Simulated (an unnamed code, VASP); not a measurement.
# Cross-check of Hf (Hafnium) between VASP and the unnamed code

Aim: how closely do two programs agree when they are given the same cell, functional and k mesh? The cell comes out of the VASP series on this material, whose earlier steps may have relaxed, scaled or displaced it; both programs get it as it stands.

Program: the unnamed code. Level of theory: plane waves, with VASP 6.6.1 beside it; band structure at PBE. Results are calculated unless marked as measured.

**1. The starting structure**

It takes space group P-1 (No. 2, triclinic). The conventional cell has a = 3.197 Å, b = 3.197 Å, c = 5.058 Å, α = 90.00°, β = 90.00°, γ = 120.00°. Hf has 12 Hf at 3.11 to 3.20 Å nearest.

Structure file:

```cif
data_structure
_symmetry_space_group_name_H-M 'P 1'
_symmetry_Int_Tables_number 1
_cell_length_a 3.1967
_cell_length_b 3.1967
_cell_length_c 5.0578
_cell_angle_alpha 90.000
_cell_angle_beta 90.000
_cell_angle_gamma 120.000
_cell_volume 44.76
loop_
_atom_site_label
_atom_site_type_symbol
_atom_site_fract_x
_atom_site_fract_y
_atom_site_fract_z
_atom_site_occupancy
Hf1 Hf 0.32332 0.66150 0.25114 1
Hf2 Hf 0.66564 0.32858 0.74986 1
```

**2. VASP: band structure, PBE**

The same path points are solved in both programs, so levels can be compared one by one.

Lines of VASP's logs that name or quote its potential files are left out.

INCAR

```
SYSTEM = Hf
PREC = Accurate
ENCUT = 400
EDIFF = 1E-06
NELM = 100
ISMEAR = -1
SIGMA = 0.05
LREAL = .FALSE.
ALGO = Normal
GGA = PE
NBANDS = 22
LASPH = .TRUE.
LORBIT = 11
LWAVE = .FALSE.
LCHARG = .FALSE.
KPAR = 2
```

POSCAR

```
Hf
1.0
    3.1967000000      0.0000000000      0.0000000000
   -1.5983500000      2.7684234083      0.0000000000
    0.0000000000      0.0000000000      5.0578000000
Hf
2
Direct
    0.3233200000      0.6615030000      0.2511400000
    0.6656410000      0.3285800000      0.7498580000
```

KPOINTS

```
Automatic mesh
0
Gamma
14 14 8
0 0 0
```

KPOINTS_OPT

```
Line mode
16
Line-mode
Reciprocal
  0.00000000   0.00000000   0.00000000 GAMMA
  0.50000000   0.00000000   0.00000000 M

  0.50000000   0.00000000   0.00000000 M
  0.33333333   0.33333333   0.00000000 K

  0.33333333   0.33333333   0.00000000 K
  0.00000000   0.00000000   0.00000000 GAMMA

  0.00000000   0.00000000   0.00000000 GAMMA
  0.00000000   0.00000000   0.50000000 A

  0.00000000   0.00000000   0.50000000 A
  0.50000000   0.00000000   0.50000000 L

  0.50000000   0.00000000   0.50000000 L
  0.33333333   0.33333333   0.50000000 H

  0.33333333   0.33333333   0.50000000 H
  0.00000000   0.00000000   0.50000000 A

  0.50000000   0.00000000   0.50000000 L
  0.50000000   0.00000000   0.00000000 M

  0.33333333   0.33333333   0.00000000 K
  0.33333333   0.33333333   0.50000000 H
```

PAW data sets: Hf_pv (PBE family, release 64).

Command:

```
$ mpirun -np 2 vasp_std
```

Numbers of over 12 decimals in the logs are rounded to 6 here.

Output:

```text
[banner, memory and clock lines left out]
running    2 mpi-ranks, on    1 nodes
 distrk:  each k-point on    1 cores,    2 groups
 distr:  one band on    1 cores,    1 groups

 POSCAR found type information on POSCAR Hf
 POSCAR found :  1 types and       2 ions
 LDA part: xc-table for (Slater+PW92), standard interpolation
 POSCAR, INCAR and KPOINTS ok, starting setup
 FFT: planning ... GRIDC
 FFT: planning ... GRID_SOFT
 FFT: planning ... GRID
 WAVECAR not read
 entering main loop
       N       E                     dE             d eps       ncg     rms          rms(c)
DAV:   1     0.544700602338E+02    0.54470E+02   -0.92450E+03 35104   0.708E+02
DAV:   2    -0.184478876974E+02   -0.72918E+02   -0.70027E+02 41730   0.200E+02
DAV:   3    -0.205563116325E+02   -0.21084E+01   -0.20966E+01 43516   0.238E+01
DAV:   4    -0.205695854356E+02   -0.13274E-01   -0.13272E-01 41412   0.229E+00
DAV:   5    -0.205697025061E+02   -0.11707E-03   -0.11707E-03 44314   0.190E-01    0.649E+01
DAV:   6    -0.200459746033E+02    0.52373E+00   -0.36974E-01 41434   0.348E+00    0.385E+01
DAV:   7    -0.198638270423E+02    0.18215E+00   -0.66838E-01 42826   0.441E+00    0.187E+00
DAV:   8    -0.198543485127E+02    0.94785E-02   -0.52960E-02 40342   0.118E+00    0.141E-01
DAV:   9    -0.198545666132E+02   -0.21810E-03   -0.21538E-03 43286   0.248E-01    0.128E-01
DAV:  10    -0.198545466676E+02    0.19946E-04   -0.84635E-05 40692   0.516E-02    0.937E-02
DAV:  11    -0.198545491310E+02   -0.24634E-05   -0.56286E-06 43300   0.139E-02    0.175E-02
DAV:  12    -0.198545494284E+02   -0.29744E-06   -0.34445E-07 28746   0.347E-03
   1 F= -.19854549E+02 E0= -.19849075E+02  d E =-.109496E-01
 Start KPOINTS_OPT (optional k-point list driver)
k-point batch [1-144\144]
       N       E                     dE             ncg
DAV:   1    -0.102604045062E+05   -0.10387E+06     6384
DAV:   2    -0.210953252535E+05   -0.10835E+05     7722
DAV:   3    -0.214273108834E+05   -0.33199E+03     7950
DAV:   4    -0.214297785483E+05   -0.24677E+01     7702
DAV:   5    -0.214298030681E+05   -0.24520E-01     7916
DAV:   6    -0.214298034083E+05   -0.34023E-03     7680
DAV:   7    -0.214298034125E+05   -0.41893E-05     6560
DAV:   8    -0.214298034129E+05   -0.40377E-06     5134
```

From OUTCAR (step 2):

```text
ion  position               nearest neighbor table
   1  0.323  0.662  0.251-   2 3.11   2 3.12   2 3.13   2 3.14   2 3.14   2 3.15
   2  0.666  0.329  0.750-   1 3.11   1 3.12   1 3.13   1 3.14   1 3.14   1 3.15

  LATTYP: Found a hexagonal cell.
 ALAT       =     3.1967000000
 C/A-ratio  =     1.5821941377

 Subroutine GETGRP returns: Found  2 space group operations
 (whereof  1 operations were pure point group operations)

The static configuration has the point symmetry C_1 .
 The point group associated with its full space group is S_2 .

 Found    788 irreducible k-points:

   k-points           NKPTS =    788   k-points in BZ     NKDIM =    788   number of bands    NBANDS=     22

   dimension x,y,z NGX =    24 NGY =   24 NGZ =   36
   dimension x,y,z NGXF=    48 NGYF=   48 NGZF=   72

   ENCUT  =  400.0 eV  29.40 Ry    5.42 a.u.   5.21  5.21  8.25*2*pi/ulx,y,z

   NELECT =      20.0000    total number of electrons

 k-points in reciprocal lattice and weights: Automatic mesh
   0.00000000  0.00000000  0.00000000       0.001
   0.07142857 -0.00000000  0.00000000       0.001
   0.00000000  0.07142857  0.00000000       0.001
  -0.07142857  0.07142857  0.00000000       0.001
   0.14285714 -0.00000000  0.00000000       0.001
   0.00000000  0.14285714  0.00000000       0.001
  -0.14285714  0.14285714  0.00000000       0.001
   0.21428571 -0.00000000  0.00000000       0.001
   0.00000000  0.21428571  0.00000000       0.001
[...]
-0.28571429 -0.35714286  0.50000000       0.001
   0.35714286  0.35714286  0.50000000       0.001

 average (electrostatic) potential at core
       1 -37.3905       2 -37.3905

 E-fermi :   4.9174

 k-point     1 :       0.0000    0.0000    0.0000
  band No.  band energies     occupation
    ...
      4     -25.2930      2.00000
      5     -25.2905      2.00000
      6     -25.2835      2.00000
      7      -2.4637      2.00000
      8       1.2089      2.00000
      9       5.5559      0.00001
     10       6.0801      0.00000
     11       6.1163      0.00000
     12       6.3660      0.00000
     13       6.8923      0.00000
    ...

 k-point     2 :       0.0714   -0.0000    0.0000
  band No.  band energies     occupation
    ...
      4     -25.3141      2.00000
      5     -25.2993      2.00000
      6     -25.2935      2.00000
      7      -2.3090      2.00000
      8       1.3627      2.00000
      9       5.3556      0.00031
     10       5.6800      0.00000
     11       6.2593      0.00000
     12       6.6288      0.00000
     13       6.8268      0.00000
    ...

 k-point     3 :       0.0000    0.0714    0.0000
  band No.  band energies     occupation
    ...
      4     -25.3174      2.00000
      5     -25.2990      2.00000
      6     -25.2902      2.00000
      7      -2.3092      2.00000
      8       1.3617      2.00000
      9       5.3501      0.00035
     10       5.6922      0.00000
     11       6.2432      0.00000
     12       6.6611      0.00000
     13       6.7644      0.00000
    ...

  Total        0.0813398      0.0731461      0.0199813      0.0749044     -0.0001483     -0.0021740
  in kB        2.9115055      2.6182175      0.7152181      2.6811561     -0.0053074     -0.0778162
  external PRESSURE =       2.0816471 kB  Pullay stress =       0.0000000 kB

  energy-cutoff  :      400.00
  volume of cell :       44.76
      direct lattice vectors                 reciprocal lattice vectors
     3.196700000  0.000000000  0.000000000     0.312822598  0.180608211  0.000000000
    -1.598350000  2.768423408  0.000000000     0.000000000  0.361216423  0.000000000
     0.000000000  0.000000000  5.057800000     0.000000000  0.000000000  0.197714421

 POSITION                                       TOTAL-FORCE (eV/Angst)
 -----------------------------------------------------------------------------------
     -0.02376      1.83132      1.27022         0.062345      0.003023     -0.019320
      1.60267      0.90965      3.79263        -0.062345     -0.003023      0.019320
 -----------------------------------------------------------------------------------
    total drift:                                0.000000      0.000001     -0.000005

  FREE ENERGIE OF THE ION-ELECTRON SYSTEM (eV)
  ---------------------------------------------------
  free  energy   TOTEN  =       -19.8545494284 eV

  energy  without entropy=      -19.8435997886  energy(sigma->0) =      -19.84907461

 total charge
# of ion       s       p       d       tot
------------------------------------------
    1        0.394   6.385   1.547   8.325
    2        0.394   6.385   1.547   8.325
--------------------------------------------------
tot          0.787  12.770   3.093  16.650

[... 3 further parts left out ...]
```

Harder data sets than Hf_pv exist (the GW ones), and pressures, volumes and forces can shift noticeably with them.

**3. The unnamed code: band structure, PBE**

The unnamed code runs on its default PAW (the set named soft_2) files.

The same cell, functional, mesh and smearing now go to the unnamed code, which takes its cutoff from its data sets.

input.yaml

```yaml
crystal:
  lattice:
    - [3.1967, 0.0, 0.0]
    - [-1.59835, 2.7684234083, 0.0]
    - [0.0, 0.0, 5.0578]
  atoms:
    - { symbol: Hf, position: [0.32332, 0.661503, 0.25114] }
    - { symbol: Hf, position: [0.665641, 0.32858, 0.749858] }
hamiltonian:
  xc: pbe
  pseudopotentials: { kind: paw }
kpoints:
  mp_grid: { grid: [14, 14, 8] }
  band_path:
    path:
      - [0.0, 0.0, 0.0]
      - [0.13333, 0.0, 0.0]
      - [0.3, 0.0, 0.0]
      - [0.46667, 0.0, 0.0]
      - [0.46667, 0.06667, 0.0]
      - [0.41111, 0.17778, 0.0]
      - [0.35556, 0.28889, 0.0]
      - [0.28889, 0.28889, 0.0]
      - [0.17778, 0.17778, 0.0]
      - [0.06667, 0.06667, 0.0]
      - [0.0, 0.0, 0.03333]
      - [0.0, 0.0, 0.2]
      - [0.0, 0.0, 0.36667]
      - [0.0, 0.0, 0.5]
      - [0.16667, 0.0, 0.5]
      - [0.3, 0.0, 0.5]
      - [0.46667, 0.0, 0.5]
      - [0.46667, 0.06667, 0.5]
      - [0.41111, 0.17778, 0.5]
      - [0.35556, 0.28889, 0.5]
      - [0.28889, 0.28889, 0.5]
      - [0.17778, 0.17778, 0.5]
      - [0.06667, 0.06667, 0.5]
      - [0.5, 0.0, 0.46667]
      - [0.5, 0.0, 0.3]
      - [0.5, 0.0, 0.13333]
      - [0.33333, 0.33333, 0.0]
      - [0.33333, 0.33333, 0.16667]
      - [0.33333, 0.33333, 0.33333]
      - [0.33333, 0.33333, 0.5]
    npoints: 1
scf:
  occupations: { method: fermi_dirac, width: 0.05 }
  n_extra_bands: 7
output:
  forces: true
  stress: true
  eigenvalues: true
  write_density: true
  write_potential: true
  elf: true
  volumetric_format: npy
```

Command:

```
$ dft run input.yaml --threads 2 --pin off --max-ram 4608MiB --backend cpu --events-out ev --progress --plain --runs-dir out
```

Output:

```text
scf.n_extra_bands = 7 over 26 filled bands (N_el = 52.0): the run solves 33 bands
Engine: dft, aarch64-unknown-linux-gnu
Pseudopotentials: kind: paw
Pseudopotential: Hf, paw, valence charge 26, recommended cutoff 420 eV (normal), Hf.paw
Functional definition: PBE
  parameter kappa = 0.804
  parameter beta = 0.066725
  exchange = pbe_x(kappa = kappa, mu = beta*pi^2/3)
  correlation = pbe_c(beta = beta)
Crystal: 2 atoms, lattice volume = 44.761 Å³
Basis set: ecut = 420 eV, 881 PW (Γ), exchange–correlation on 48×48×72 points (8 copies of the dense FFT grid, shifted against one another)
Bands: 33, of which v1, the nominal top of the filled ones, is band 26 counted from 1 (25 counted from 0)
Symmetry: 2 space group operations
Space group: P-1 (ITA 2), of the structure as read, at distance tolerance 3.6e-5 Å
k-points: 788 of 1568
Non-local potential: Hf, projectors of the file, l = 0: 3, l = 1: 2, l = 2: 2, l = 3: 3
PAW form: soft (Blöchl's): semilocal exchange-correlation on the pseudo side does not see the compensation charge
PAW one-centre angular grid: Hf, 590 points (default); XC on 64 Gauss nodes
Initial density: superposition of atomic densities (neutral atoms: chi_scale 0, normalization atom), corrected by the library's trained network
Initial wavefunctions: pseudopotential atomic-orbital guess
Functional: x = pbe(κ = 0.804, μ = 0.219515), c = pbe(β = 0.066725)
SCF iter   1: F=—  HF=-31442.729426 eV  |F-HF|=—  |Δ(HF+E_count)|=         —  Δρ=3.10e-3  dr2=2.20e-3  ethr=1.77e-3  ⟨swp⟩=4.8  Hψ=86855  notcnv=0  defer=71
preconditioner: auto → Kerker (q_TF=auto, 2.797 Å⁻¹)  [metal: Δε(μ)=0.021 eV  Ē_g=18.060 eV  σ=0.050 eV  W_gap=0.10  n_scr=22 (ndim 8)  ℏωp=38.5 eV  f_vac=0.000  D(μ)=1.23/eV (n_scr^D=2)]
SCF iter   2: F=—  HF=-31442.729678 eV  |F-HF|=—  |Δ(HF+E_count)|=   2.51e-4  Δρ=1.95e-3  dr2=9.61e-4  ethr=4.24e-6  ⟨swp⟩=2.1  Hψ=39063  notcnv=0  defer=153
SCF iter   3: F=—  HF=-31442.729875 eV  |F-HF|=—  |Δ(HF+E_count)|=   1.97e-4  Δρ=3.19e-4  dr2=4.14e-5  ethr=1.85e-6  ⟨swp⟩=3.0  Hψ=46063  notcnv=0  defer=153
SCF iter   4: F=—  HF=-31442.729873 eV  |F-HF|=—  |Δ(HF+E_count)|=   2.11e-6  Δρ=1.79e-4  dr2=8.54e-6  ethr=7.96e-8  ⟨swp⟩=2.0  Hψ=45906  notcnv=0  defer=153
SCF iter   5: F=—  HF=-31442.729870 eV  |F-HF|=—  |Δ(HF+E_count)|=   2.34e-6  Δρ=5.40e-5  dr2=7.58e-7  ethr=1.64e-8  ⟨swp⟩=2.0  Hψ=39489  notcnv=0  defer=153
SCF iter   6: F=-31442.729871 eV  HF=-31442.729871 eV  |F-HF|=3.18e-9  |Δ(HF+E_count)|=   3.83e-7  Δρ=1.32e-5  dr2=4.43e-8  ethr=1.92e-10  ⟨swp⟩=9.9  Hψ=203980  notcnv=0
SCF 1 converged in 6 iterations: F = -31442.729871 eV  dr2 = 4.43e-8
  greatest PAW one-centre occupation: 0.998 electrons in one spin orbital (limit 2), on the Hf atom at site 1 (counted from 0), in its partial waves of l = 0
NSCF: frozen V_eff on 30 k-points
SCF converged after 6 iterations
Free energy (F): -31442.729871 eV
Harris-Foulkes:  -31442.729871 eV  (|F-HF|=3.18e-9)
Internal energy: -31442.718911 eV  (E = F + TS)
E sigma→0 (E₀):  -31442.724391 eV
Entropy (-TS):   -0.010960 eV (-5.480 meV/atom)
Fermi energy:    19.898334 eV
--- Per-component energies (eV) ---
  E_band       = 72.001093
  E_kinetic    = 848.472864
  E_local      = -10144.829235  (includes V_loc(G=0)·N_el)
  E_nonlocal   = -2488.676029
  E_hartree    = 4772.927254
  E_xc         = -600.336677
  E_vxc        = -532.529420  (∫ρ·V_xc dr)
  E_paw        = -13855.665402  (= ΣΔE_a)
  E_vpaw       = 2843.720786  (= ΣTr[D̂ρ^β])
  E_aug_tail   = -0.000002  (compensation charges beyond the density's cutoff)
  E_ewald      = -9974.611683
  E_smearing   = -0.010960  (= −TS)
  E_closure    = -0.000000  (closes the sum)
  Σ components = -31442.729871   (vs F -31442.729871, Δ=0.00e0)
--- Forces (eV/Å), atoms counted from 1 ---
  atom   1  Hf     0.06188936     0.00308015    -0.02047741
  atom   2  Hf    -0.06188936    -0.00308015     0.02047741
  max |Σ_I F_I| component: 0.00e0 eV/Å
--- Stress (GPa, compression-positive) ---
        0.761657       0.272082      -0.007802
        0.272082       0.732076      -0.000524
       -0.007802      -0.000524       0.638193
  P = ⅓ Tr σ = 0.7106 GPa (7.106 kbar)
--- Band table (eV; the first three rows and the last of 788) ---
  k-point 0: bands = [... 22 lower, 12.5209, 16.1857, 20.5296, 21.0524, 21.0889, 21.3420, 21.8660, 21.9250, ... 3 higher]
  k-point 1: bands = [... 22 lower, 12.6647, 16.1098, 20.3287, 20.9730, 21.0040, 21.2170, 21.7458, 21.8056, ... 3 higher]
  k-point 2: bands = [... 22 lower, 13.0808, 15.8245, 19.9753, 20.8627, 20.8778, 20.8817, 21.4662, 21.5234, ... 3 higher]
  k-point 787: bands = [... 22 lower, 16.5043, 16.5072, 18.8831, 18.9029, 21.0723, 21.0821, 22.5218, 22.5597, ... 3 higher]
```

Wall time 36 s (2 threads of Arm Neoverse V1, shared host); peak memory 0.95 GiB; 71 s of CPU time.

The column dr2 measures how far the density is from self-consistency, as an energy; F and HF (Harris–Foulkes) agree once it is small.

**4. Side by side**

Known differences besides the PAW data sets themselves: the data sets hold 52 valence electrons in the unnamed code (default PAW (the set named soft_2) files) and 20 in VASP; the cutoff is 420 eV in the unnamed code and 400 eV in VASP. Total energies have different zeros and are not compared.

Both answers:

| quantity | unnamed code | VASP | difference |
| --- | --- | --- | --- |
| pressure (GPa) | 0.71 | 0.21 | +0.50 |

Forces (eV/Å; atoms numbered as in POSCAR):

| atom | unnamed code x, y, z | VASP x, y, z |
| --- | --- | --- |
| Hf1 | 0.062, 0.003, -0.020 | 0.062, 0.003, -0.019 |
| Hf2 | -0.062, -0.003, 0.020 | -0.062, -0.003, 0.019 |

The forces differ by 0.7 meV/Å r.m.s., which is 1.9 % of the r.m.s. force of 0.04 eV/Å (both taken over all components). Levels from 3 eV below to 2 eV above the Fermi level differ by 5 meV r.m.s. and 12 meV at most; each VASP level is matched to the nearest of the unnamed code, which flatters the figure a little.

**5. What came out**

```yaml
r_m_s_difference_of_levels_near_the_fermi_level_band_structure_pbe: 5.4 meV
difference_in_pressure_band_structure_pbe: 0.50 GPa
```

What this shows: The difference in pressure is 0.50 GPa (band structure, PBE), within the 1 GPa picked in this series as the mark of a large difference. Differences of this kind measure data sets and numerical settings, not the functional's error against experiment.

[Lines on the potential files, build, host, timing and source positions are cut from VASP's logs without a mark.]

[Logs are printed without paths, hosts, clocks, repeated set-up lines and the standing remarks that a program may print on its own settings, such as how far it seeks lower states.]

[Hosts, paths, dates, database ids (printed as entryN), source tags and the programs' standing remarks are cut or masked in the printed files.]
